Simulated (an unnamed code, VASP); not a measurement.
## AlAs in two plane-wave programs

Wanted: the spread between two codes on one cell, functional and k mesh. The cell is taken from a series of runs on this material, whose earlier steps may have relaxed, scaled, displaced or heated it; both programs get it as it stands.

Method: plane waves, with VASP 6.6.1 beside it; LDA, in the unnamed code.

### Step 1. Starting point

Symmetry: F-43m, No. 216, cubic system. The conventional cell has a = 5.627 Å, b = 5.627 Å, c = 5.627 Å, α = 90.00°, β = 90.00°, γ = 90.00°. Nearest to Al lie 4 As at 2.44 Å. As has 4 Al at 2.44 Å nearest. Farther neighbours are not listed.

Coordinates:

```cif
data_structure
_symmetry_space_group_name_H-M 'F-43m'
_symmetry_Int_Tables_number 216
_cell_length_a 5.6266
_cell_length_b 5.6266
_cell_length_c 5.6266
_cell_angle_alpha 90.000
_cell_angle_beta 90.000
_cell_angle_gamma 90.000
_cell_volume 178.13
loop_
_atom_site_label
_atom_site_type_symbol
_atom_site_symmetry_multiplicity
_atom_site_Wyckoff_symbol
_atom_site_fract_x
_atom_site_fract_y
_atom_site_fract_z
_atom_site_occupancy
Al1 Al 4 a 0.00000 0.00000 0.00000 1
As1 As 4 d 0.25000 0.25000 0.75000 1
```

### Step 2. The unnamed code: zone-centre phonons, LDA

Unnamed-code runs on norm-conserving files, of PseudoDojo where its log says so.

Second derivatives magnify differences that forces hide, and they need a tight electronic threshold.

input.yaml

```yaml
crystal:
  lattice:
    - [0.0, 2.8133202682, 2.8133202682]
    - [2.8133202682, 0.0, 2.8133202682]
    - [2.8133202682, 2.8133202682, 0.0]
  atoms:
    - { symbol: Al, position: [0.0, 0.0, 0.0] }
    - { symbol: As, position: [0.25, 0.25, 0.25] }
kpoints:
  mp_grid: { grid: [8, 8, 8] }
hamiltonian:
  xc: lda
  pseudopotentials: { kind: nc, accuracy: standard }
scf:
  occupations: { method: fixed }
output:
  eigenvalues: true
basis:
  ecutwfc: 925.187
phonons:
  method: dfpt
  dielectric: true
  rigid_motions: translations
```

Launch:

```bash
$ dft run input.yaml --threads 4 --pin off --max-ram 8192MiB --backend cpu --events-out ev --progress --plain --runs-dir out
```

The program printed:

```text
Warning: basis.ecutwfc = 925.187 eV is below the records' recommended 1088.45545 eV, and the density's cutoff is lower with it unless basis.ecutrho_ratio is high enough to keep the records' density cutoff: compare with a run at a higher cutoff
Engine: dft, aarch64-unknown-linux-gnu
Pseudopotentials: kind: nc
Pseudopotential: Al, nc, valence charge 3, recommended cutoff 598.650497 eV (normal), Al.nc.paw (PseudoDojo's, or run here from an input of PseudoDojo's; its table is named by hamiltonian.pseudopotentials.accuracy)
Pseudopotential: As, nc, valence charge 15, recommended cutoff 1088.45545 eV (normal), As.nc.paw (PseudoDojo's, or run here from an input of PseudoDojo's; its table is named by hamiltonian.pseudopotentials.accuracy)
Functional definition: SPW92
  exchange = slater_x
  correlation = pw_c
Crystal: 2 atoms, lattice volume = 44.534 Å³
Basis set: ecut = 925.187 eV, 2741 PW (Γ), exchange–correlation on 80×80×80 points (8 copies of the dense FFT grid, shifted against one another)
Bands: 13, of which v1, the nominal top of the filled ones, is band 9 counted from 1 (8 counted from 0)
Symmetry: 24 space group operations
k-points: 95 of 512 (irreducible under 4 space group operations, time reversal used)
Non-local potential: Al, projectors of the file, l = 0: 2, l = 1: 2, l = 2: 2
Non-local potential: As, projectors of the file, l = 0: 2, l = 1: 2, l = 2: 2
Initial density: superposition of atomic densities (chi_scale 0.1, normalization cell, long waves kept (reshape's long-wave potential 0.00 eV rms))
Initial wavefunctions: pseudopotential atomic-orbital guess
Functional: x = slater, c = lda
SCF iter   1: F=—  HF=-2948.963933 eV  |F-HF|=—  |Δ(HF+E_count)|=         —  Δρ=3.91e-2  dr2=6.91e-1  ethr=3.10e-3  ⟨swp⟩=5.0  Hψ=6474  notcnv=0  defer=178
preconditioner: auto → none  [insulator: Δε(μ)=1.820 eV  Ē_g=10.198 eV  n_scr=14 (ndim 8)  ℏωp=15.7 eV  f_vac=0.000  ε∞_Penn≈3.4]
SCF iter   2: F=—  HF=-2948.774477 eV  |F-HF|=—  |Δ(HF+E_count)|=   1.89e-1  Δρ=1.64e-2  dr2=8.96e-2  ethr=3.10e-3  ⟨swp⟩=2.0  Hψ=2199  notcnv=0  defer=176
SCF iter   3: F=—  HF=-2948.754180 eV  |F-HF|=—  |Δ(HF+E_count)|=   2.03e-2  Δρ=3.99e-3  dr2=5.96e-3  ethr=4.98e-4  ⟨swp⟩=3.0  Hψ=2292  notcnv=0  defer=180
SCF iter   4: F=—  HF=-2948.752642 eV  |F-HF|=—  |Δ(HF+E_count)|=   1.54e-3  Δρ=1.02e-3  dr2=1.35e-4  ethr=3.31e-5  ⟨swp⟩=2.1  Hψ=1753  notcnv=0  defer=184
SCF iter   5: F=—  HF=-2948.752612 eV  |F-HF|=—  |Δ(HF+E_count)|=   2.96e-5  Δρ=4.75e-5  dr2=4.60e-7  ethr=7.48e-7  ⟨swp⟩=2.8  Hψ=2174  notcnv=0  defer=180
SCF iter   6: F=—  HF=-2948.752611 eV  |F-HF|=—  |Δ(HF+E_count)|=   9.49e-7  Δρ=8.36e-6  dr2=8.81e-9  ethr=2.55e-9  ⟨swp⟩=2.7  Hψ=2177  notcnv=0  defer=180
SCF iter   7: F=-2948.752611 eV  HF=-2948.752611 eV  |F-HF|=2.46e-11  |Δ(HF+E_count)|=   1.31e-9  Δρ=5.33e-7  dr2=5.58e-11  ethr=1.00e-12  ⟨swp⟩=9.8  Hψ=10129  notcnv=0
SCF 1 converged in 7 iterations: F = -2948.752611 eV  dr2 = 5.58e-11
DFPT response loops at Γ: preconditioner auto → none (the input reference at scf.mixing.eps_inf says where Resta's filter doesn't serve); β = 0.50; Broyden in place of MSR1
── the response to a field inside a basis, on 10×10×10 k-points: an SCF that follows is theirs, and a resumed run solves both again ──
Bands: 10, of which v1, the nominal top of the filled ones, is band 9 counted from 1 (8 counted from 0)
k-points: 110
Initial density: handed on by an earlier stage of this run
Initial wavefunctions: pseudopotential atomic-orbital guess (no wavefunctions were taken with the density)
Eigensolver: Dense (110 Hₖ)
SCF iter   1: F=—  HF=-2948.873274 eV  |F-HF|=—  |Δ(HF+E_count)|=         —  Δρ=5.07e-3  dr2=1.57e-3  ethr=1.00e-1
preconditioner: auto → none  [insulator: Δε(μ)=1.455 eV  Ē_g=7.724 eV  n_scr=14 (ndim 8)  ℏωp=15.7 eV  f_vac=0.002  ε∞_Penn≈5.2]
SCF iter   2: F=—  HF=-2948.872467 eV  |F-HF|=—  |Δ(HF+E_count)|=   8.07e-4  Δρ=2.08e-3  dr2=1.89e-4  ethr=8.73e-6
SCF iter   3: F=—  HF=-2948.872370 eV  |F-HF|=—  |Δ(HF+E_count)|=   9.71e-5  Δρ=3.66e-4  dr2=7.05e-6  ethr=1.05e-6
SCF iter   4: F=—  HF=-2948.872368 eV  |F-HF|=—  |Δ(HF+E_count)|=   1.97e-6  Δρ=1.05e-4  dr2=4.99e-7  ethr=3.91e-8
SCF iter   5: F=-2948.872367 eV  HF=-2948.872367 eV  |F-HF|=1.36e-12  |Δ(HF+E_count)|=   1.45e-7  Δρ=7.39e-6  dr2=2.49e-9  ethr=2.77e-9
SCF 1 converged in 5 iterations: F = -2948.872367 eV  dr2 = 2.49e-9
DFPT response loops at Γ: mixed as the last ones told, above
WARN: field response: ε∞ stands inside a basis, on 10×10×10 points; the force constants stand on the 8×8×8 k-mesh, whose period is 11.24 times the interband length at k = (0.0000, 0.0000, 0.0000), direct gap 1.980 eV, under 14: take them and everything formed from them as unconverged, and compare with a denser kpoints.mp_grid
SCF converged after 7 iterations
Free energy (F): -2948.752611 eV
Harris-Foulkes:  -2948.752611 eV  (|F-HF|=2.46e-11)
Internal energy: -2948.752611 eV  (E = F + TS)
E sigma→0 (E₀):  -2948.752611 eV
Fermi energy:    6.449818 eV
--- Per-component energies (eV) ---
  E_band       = -267.877623
  E_kinetic    = 2090.272912
  E_local      = -2551.903671  (includes V_loc(G=0)·N_el)
  E_nonlocal   = -1369.132785
  E_hartree    = 1013.789923
  E_xc         = -666.601482
  E_vxc        = -464.693609  (∫ρ·V_xc dr)
  E_ewald      = -1465.177508
  E_smearing   = -0.000000  (= −TS)
  E_closure    = -0.000000  (closes the sum)
  Σ components = -2948.752611   (vs F -2948.752611, Δ=0.00e0)
--- Band table (eV; the first three rows and the last of 95) ---
  k-point 0: bands = [... 5 lower, -5.5694, 6.4498, 6.4498, 6.4498, 8.4294, 10.7509, 10.7509, 10.7509]
  k-point 1: bands = [... 5 lower, -5.4142, 4.9874, 6.2862, 6.2862, 9.1995, 11.0350, 11.0350, 11.1385]
  k-point 2: bands = [... 5 lower, -4.9830, 2.9997, 5.9642, 5.9642, 9.0159, 11.3739, 11.3739, 12.8779]
  k-point 94: bands = [... 5 lower, -3.5351, 1.3066, 3.1888, 3.5557, 10.7239, 12.1160, 12.1423, 12.4730]
--- Phonons (Γ-DFPT): 2 representative perturbations + reference, on 95 of 512 k-points (Σ response iterations 6) ---
  k mesh reduced under 4 symmetry operations, with k and −k counted as one. Each operation leaves every solved perturbation unchanged. A smaller set is not considered because the run solves the response to a homogeneous field
  ASR residual: 8.982e-4 → 0.000e0 eV/Å²; symmetrization residual: 2.067e-5 eV/Å²
  ASR residual per site (eV/Å²): 1.06e-4 8.98e-4
  Γ frequencies (cm⁻¹): 0.00 0.00 0.00 358.39 358.39 358.39
  ε∞ (high-frequency dielectric tensor):
        9.399310    -0.000000     0.000000
       -0.000000     9.399310     0.000000
        0.000000     0.000000     9.399310
  ε⁰ (static dielectric tensor: ions relaxed, cell fixed):
       11.369887    -0.000000     0.000000
       -0.000000    11.369887     0.000000
        0.000000     0.000000    11.369887
  ε⁰ − ε∞ (ionic part):
        1.970577    -0.000000     0.000000
       -0.000000     1.970577     0.000000
        0.000000     0.000000     1.970577
  softest optical mode at Γ: 358.39 cm⁻¹; the repairs (sum rule, projections) moved no ω² at Γ by more than (2.12 cm⁻¹)²
  Born effective charges Z* (e; rows j = field, columns β = displacement):
    site 0:
         2.13170   -0.00000   -0.00000
        -0.00000    2.13170    0.00000
         0.00000    0.00000    2.13170
    site 1:
        -2.13170    0.00000    0.00000
         0.00000   -2.13170   -0.00000
        -0.00000   -0.00000   -2.13170
  Z* charge neutrality: 2.946e-3 e pre-enforcement
  solved inside a basis spanned on kpoints, on 10×10×10 k-points transformed towards the longest dipole: ε∞ is read to err by 3.2e-2, Z* by 1.8e-2 e (field_mesh: kpoints solves on kpoints); Z* is corrected for what the basis lacks
  optical modes at Γ without the LO–TO term, one row a degenerate level:
      ω (cm⁻¹)  modes    IR ((D/Å)²/amu)
        358.39      3            15.8545
  optical modes at Γ + LO–TO along q̂ = [1.0000, 0.0000, 0.0000]:
      ω (cm⁻¹)  modes    IR ((D/Å)²/amu)
        358.39      2            10.5696
        394.17      1             5.2848
  optical modes at Γ + LO–TO along q̂ = [0.0000, 1.0000, 0.0000]:
      ω (cm⁻¹)  modes    IR ((D/Å)²/amu)
        358.39      2            10.5696
        394.17      1             5.2848
  optical modes at Γ + LO–TO along q̂ = [0.0000, 0.0000, 1.0000]:
      ω (cm⁻¹)  modes    IR ((D/Å)²/amu)
        358.39      2            10.5696
        394.17      1             5.2848
```

Wall time 52 s (4 threads of Arm Neoverse N1, shared host); peak memory 0.82 GiB.

[end of part 1 of 3]

[Lines on the potential files, build, host, timing and source positions are cut from VASP's logs without a mark.]

[Logs are printed without paths, hosts, clocks, repeated set-up lines and the standing remarks that a program may print on its own settings, such as how far it seeks lower states.]

[Hosts, paths, dates, database ids (printed as entryN), source tags and the programs' standing remarks are cut or masked in the printed files.]

[VASP runs that did not converge can be left out without a line of their own.]
